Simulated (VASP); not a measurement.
# CuSi16Ni16 (a cell with a defect) in VASP: notebook

CuSi16Ni16 (a cell with a defect) is run at these levels: PBE; tasks: single point.

Everything below comes from runs of VASP 6.6.1. Logs are shortened: lines on timing, memory, paths and dates and some standing lists are left out, and cuts for length are marked.

**1. The cell of the first run**

The cell holds a defect, 33 atoms: a = 8.324 Å, b = 8.324 Å, c = 8.324 Å, α = 103.76°, β = 131.83°, γ = 95.47°.

**2. Single point, PBE**

The input, INCAR:

```
SYSTEM = CuSi16Ni16
PREC     = Accurate       ! precision mode
ENCUT    = 520            ! plane-wave cutoff, eV
EDIFF    = 1E-6           ! SCF threshold, eV
ISMEAR   = 1              ! smearing method
SIGMA    = 0.1            ! smearing width, eV
LREAL    = Auto         
LASPH    = .True.         ! aspherical terms in the spheres
NELM     = 60             ! most SCF steps
ALGO     = Normal         ! electronic algorithm
ISIF     = 2              ! what is computed and relaxed
LWAVE    = .False.        ! write WAVECAR
LCHARG   = .False.        ! write CHGCAR
GGA      = PE             ! functional
NBANDS   = 140            ! bands
```

The input, KPOINTS:

```
regular mesh
0
Gamma
  1 1 1
  0 0 0
```

The input, POSCAR:

```
CuSi16Ni16
1.0
   -5.1384089300      3.3970617500      5.5985038700
    5.1384089300     -3.3970617500      5.5985038700
    5.1384089300      3.3970617500     -5.5985038700
Si Ni Cu
16 16 1
Direct
    0.1688119551      0.2080528380      0.7959524734
    0.1557583367      0.7123776415      0.2409986069
    0.6624258378      0.2081232854      0.2894931705
    0.7214303867      0.7123745231      0.8070108446
    0.3318117768      0.2979872376      0.2163051500
    0.3116745777      0.8045129688      0.7430846517
    0.8248859064      0.2882061934      0.7136887857
    0.8376495899      0.7935357845      0.2064809917
    0.3369304277      0.1197178861      0.5510981905
    0.3333451876      0.6191815712      0.0331300558
    0.8188494834      0.1196663982      0.0330196780
    0.8362813116      0.6192130052      0.5360781443
    0.1508160051      0.3509758551      0.4503958075
    0.1675002535      0.8783130990      0.9612280756
    0.6664177910      0.3783358126      0.9621081307
    0.6715179293      0.8891909776      0.4678751531
    0.4632332132      0.0973283074      0.8843214111
    0.4836595540      0.6059899015      0.3726275344
    0.9605866777      0.0949632414      0.3847621359
    0.9738462304      0.5869459853      0.8632274572
    0.0235385226      0.3955729915      0.1164665505
    0.0242349030      0.9067242613      0.6137856764
    0.5293038409      0.3955934594      0.6221987509
    0.5432669822      0.9067314939      0.1327560178
    0.0295691273      0.4052150007      0.6260593373
    0.0410657341      0.9365607920      0.1458366214
    0.5316771104      0.4108252177      0.1292722035
    0.5356358816      0.9167206380      0.6311499782
    0.4637389557      0.0867515130      0.3683660970
    0.4749577944      0.5869396720      0.8809328689
    0.9685570570      0.0866435500      0.8732468165
    0.9561316685      0.5867445952      0.3623358634
    0.3366249019      0.6156584573      0.5289377557
```

Potentials or basis: VASP PAW PBE potentials, release 64 (Si, Ni, Cu).

The run is started by

```console
$ cat potpaw_PBE.64/Si/POTCAR potpaw_PBE.64/Ni/POTCAR potpaw_PBE.64/Cu/POTCAR > POTCAR
$ mpirun -np 1 vasp_gam > vasp.out
```

OUTCAR:

```text
SYSTEM = CuSi16Ni16
   PREC = Accurate
   ENCUT = 520
   EDIFF = 1E-6
   ISMEAR = 1
   LREAL = Auto
   LASPH = .True.
   NELM = 60
   ISIF = 2
   GGA = PE

 ion  position               nearest neighbor table
   1  0.169  0.208  0.796-  22 2.28  27 2.30  25 2.31  31 2.37  17 2.40  19 2.42   5 2.62   7 2.66
                            10 3.13
   2  0.156  0.712  0.241-  33 2.24  26 2.25  20 2.25  21 2.42  28 2.47  18 2.52   8 2.64  32 2.70
                             4 2.95  10 2.96  14 3.02
   3  0.662  0.208  0.289-  24 2.29  27 2.30  25 2.31  29 2.37  17 2.40  19 2.42   5 2.62   7 2.66
                            12 3.13
   4  0.721  0.712  0.807-  33 2.24  26 2.25  20 2.25  23 2.42  28 2.47  18 2.52   8 2.64  30 2.69
                             2 2.95  12 2.96  14 3.03
   5  0.332  0.298  0.216-  18 2.34  29 2.34  31 2.34  27 2.41  21 2.41  23 2.41   1 2.62   3 2.62
                            13 3.15
   6  0.312  0.805  0.743-  33 2.22  17 2.23  22 2.24  24 2.24  30 2.41  32 2.41  28 2.76  14 2.76
                            10 3.08  12 3.08
   7  0.825  0.288  0.714-  20 2.27  29 2.31  31 2.31  21 2.38  23 2.38  25 2.46   1 2.66   3 2.66
                            16 3.05  15 3.11
   8  0.838  0.794  0.206-  19 2.29  30 2.30  32 2.30  26 2.36  22 2.44  24 2.45   4 2.64   2 2.64
[... 37 lines left out ...]
  27  0.532  0.411  0.129-  15 2.29   1 2.30   3 2.30   5 2.41  10 2.41  12 2.41  18 2.56  32 2.63
                            30 2.63  17 2.63
  28  0.536  0.917  0.631-  16 2.27   9 2.37  11 2.37  33 2.46   2 2.47   4 2.47  29 2.65  31 2.65
                            18 2.72  17 2.72   6 2.76
  29  0.464  0.087  0.368-   7 2.31   5 2.34   9 2.35   3 2.37  16 2.38  14 2.41  26 2.60  23 2.64
                            28 2.65  24 2.66
  30  0.475  0.587  0.881-  10 2.23   8 2.30  15 2.38   6 2.41  33 2.42  13 2.59  27 2.63  23 2.68
                             4 2.69  24 2.70  25 2.73
  31  0.969  0.087  0.873-   7 2.31   5 2.34  11 2.34   1 2.37  16 2.38  14 2.41  26 2.60  21 2.64
                            28 2.65  22 2.66
  32  0.956  0.587  0.362-  12 2.22   8 2.30  15 2.38   6 2.41  33 2.42  13 2.59  27 2.63  21 2.68
                            22 2.70   2 2.70  25 2.73
  33  0.337  0.616  0.529-   6 2.22  13 2.23   2 2.24   4 2.24  18 2.30  32 2.42  30 2.42  28 2.46
                            21 2.47  23 2.47

  LATTYP: Found a body centered orthorhombic cell.
 ALAT       =     6.7941235000
 B/A-ratio  =     1.5126039231
 C/A-ratio  =     1.6480430095

  Lattice vectors:

 A1 = (   5.1384089300,   3.3970617500,   5.5985038700)
 A2 = (  -5.1384089300,  -3.3970617500,   5.5985038700)
 A3 = (   5.1384089300,  -3.3970617500,  -5.5985038700)

Analysis of symmetry for initial positions (statically):
=====================================================================
 Subroutine PRICEL returns:
 Original cell was already a primitive cell.

[... 172 lines left out ...]
   EMIN   =  10.00;   EMAX   =-10.00  energy-range for DOS
   EFERMI =   0.00;   METHOD = LEGACY
   ISMEAR =     1;   SIGMA  =   0.10  broadening in eV -4-tet -1-fermi 0-gaus
   EFERMI_NEDOS =   21; number of points for ismear=-14 and -15
   IALGO  =     38    algorithm
   IMIX   =      4    mixing-type and parameters
     AMIX     =   0.40;   BMIX     =  1.00
     AMIX_MAG =   1.60;   BMIX_MAG =  1.00
  volume/ion in A,a.u.               =      11.85        79.94
  Fermi-wavevector in a.u.,A,eV,Ry     =   1.381686  2.611008 25.974295  1.909057
  Thomas-Fermi vector in A             =   2.506447
   LORBIT       =      0    0 simple, 1 ext, 2 COOP (PROOUT), +10 PAW based schemes
   GGA     = PE    functional components
   LHFCALC =     F    Hartree Fock is set to
   AEXX    =    0.0000 exact exchange contribution
   IVDW    =     0    specifies the selected vdW correction
   LEPSILON=     F    determine dielectric tensor
   LRPA    =     F    only Hartree local field effects (RPA)
 non-spin polarized calculation
 Methfessel and Paxton  Order N= 1 SIGMA  =   0.10
  energy-cutoff  :      520.00
  volume of cell :      390.90
 maximum number of plane-waves:      5272
 NGX is ok and might be reduce to    64
   NGX = 31   NGY = 31   NGZ = 31

 number of electron     234.9999993 magnetization

 Free energy of the ion-electron system (eV)
  ---------------------------------------------------
  ext. energy  EPLUGINS =         0.00000000
  ---------------------------------------------------
  free energy    TOTEN  =      -191.56550255 eV

  energy without entropy =     -191.55417167  energy(sigma->0) =     -191.56172559

 E-fermi :  10.7965     XC(G=0): -12.3393

 val. band max:       10.6464085438   @ k =   0.0000   0.0000   0.0000
 cond. band min:      10.7981517470   @ k =   0.0000   0.0000   0.0000
 fundamental gap:      0.1517432032
 Fermi energy:        10.7964788608

 k-point     1 :       0.0000    0.0000    0.0000
  band No.  band energies     occupation
      1      -2.4626      2.00000
      2      -0.7315      2.00000
      3      -0.3916      2.00000
      4       0.4645      2.00000
      5       0.8047      2.00000
      6       1.0012      2.00000
[... 121 lines left out ...]
    128      12.6234     -0.00000
    129      12.8242      0.00000
 [bands above 129 left out]

------------------------ aborting loop because EDIFF is reached ----------------------------------------

  FORCE on cell =-STRESS in cart. coord.  units (eV):
  Direction    XX          YY          ZZ          XY          YZ          ZX
  --------------------------------------------------------------------------------------
  -------------------------------------------------------------------------------------
  Total       14.9743777     -4.8768318     29.7896926      0.0103866     -0.0089046     -1.3360037
  in kB       61.3755342    -19.9886876    122.0991174      0.0425714     -0.0364975     -5.4758831
  external PRESSURE =      54.4953213 kB  Pullay stress =       0.0000000 kB

 VOLUME and BASIS-vectors are now :
 -----------------------------------------------------------------------------
  energy-cutoff  :      520.00
  volume of cell :      390.90
      direct lattice vectors                 reciprocal lattice vectors
    -5.138408930  3.397061750  5.598503870     0.000000000  0.147186020  0.089309575
     5.138408930 -3.397061750  5.598503870     0.097306385  0.000000000  0.089309575
     5.138408930  3.397061750 -5.598503870     0.097306385  0.147186020  0.000000000

 POSITION                                       TOTAL-FORCE (eV/Angst)
 -----------------------------------------------------------------------------------
      4.29157      2.57060     -2.34626         0.004652      0.003659     -0.002999
      4.09849     -1.07218      3.51103        -0.009535     -0.002090     -0.013258
     -0.84686      2.52672      3.25304         0.004466     -0.001795     -0.004148
      4.10022      2.77223      3.50911        -0.011952      0.003792     -0.009831
      0.93766      0.84971      2.31495        -0.010434      0.000914      0.011864
      6.35068      0.85010      2.08882         0.020835     -0.000169     -0.016930
[... 25 lines left out ...]
     -0.03623      2.48571      6.60926        -0.020922      0.007766      0.022612
      4.15169      0.84894      2.37010        -0.021144      0.006880     -0.005426
 -----------------------------------------------------------------------------------
    total drift:                                0.001144     -0.001149      0.002679

  FREE ENERGIE OF THE ION-ELECTRON SYSTEM (eV)
  ---------------------------------------------------
  free  energy   TOTEN  =      -191.5655025532 eV

  energy  without entropy=     -191.5541716728  energy(sigma->0) =     -191.56172559
```

Wall time 7.4 min (1 thread of Intel Xeon 8259CL, shared host); peak memory 0.59 GiB.

What came out:

```yaml
Free_energy: -191.5655 eV
Pressure: 5.4 GPa
Largest_force: 0.032 eV/Å
Band_gap_on_the_k_mesh: zero (an odd number of electrons rules out a gap without spin polarisation)
```

Forces on the atoms (eV/Å):
```
Si   0.005  0.004 -0.003
Si  -0.010 -0.002 -0.013
Si   0.004 -0.002 -0.004
Si  -0.012  0.004 -0.010
Si  -0.010  0.001  0.012
Si   0.021  0.000 -0.017
Si  -0.007 -0.002  0.016
Si  -0.003 -0.005 -0.014
Si   0.010 -0.009 -0.001
Si  -0.007 -0.006 -0.004
Si   0.011  0.008 -0.002
Si  -0.003  0.007 -0.010
Si  -0.009  0.000 -0.009
Si  -0.008 -0.004  0.017
Si   0.010  0.001 -0.001
Si   0.004  0.001  0.026
Ni   0.006  0.000 -0.004
Ni   0.025 -0.001 -0.006
Ni  -0.004 -0.003 -0.013
Ni   0.019 -0.002  0.014
Ni   0.002 -0.004  0.017
Ni  -0.001 -0.003 -0.004
Ni   0.002  0.005  0.017
Ni   0.001  0.005 -0.002
Ni   0.023 -0.003 -0.008
Ni   0.001 -0.002  0.016
Ni   0.024  0.002  0.001
Ni   0.005  0.006 -0.003
Ni  -0.021  0.000 -0.018
Ni  -0.015 -0.011  0.007
Ni  -0.022  0.000 -0.013
Ni  -0.021  0.008  0.023
Cu  -0.021  0.007 -0.005
```

Levels at points of the mesh, in eV from the Fermi level:
| k point | band 113 | band 114 | band 115 | band 116 | band 117 | band 118 | band 119 | band 120 | band 121 | band 122 |
| --- | --- | --- | --- | --- | --- | --- | --- | --- | --- | --- |
| (0.00, 0.00, 0.00) | -1.31 | -1.19 | -0.90 | -0.28 | -0.15 | 0.00 | 0.20 | 0.21 | 0.40 | 0.47 |

Caveat: the k points lie up to 1.08 Å⁻¹ apart, too coarse for converged energies and pressures of a metal; an odd number of electrons without spin polarisation forces a metal; a magnetic or distorted state may lie lower.

(Part 1 of 2 ends here.)

The gap in the log of VASP goes by the Fermi energy; the results here count the filled bands.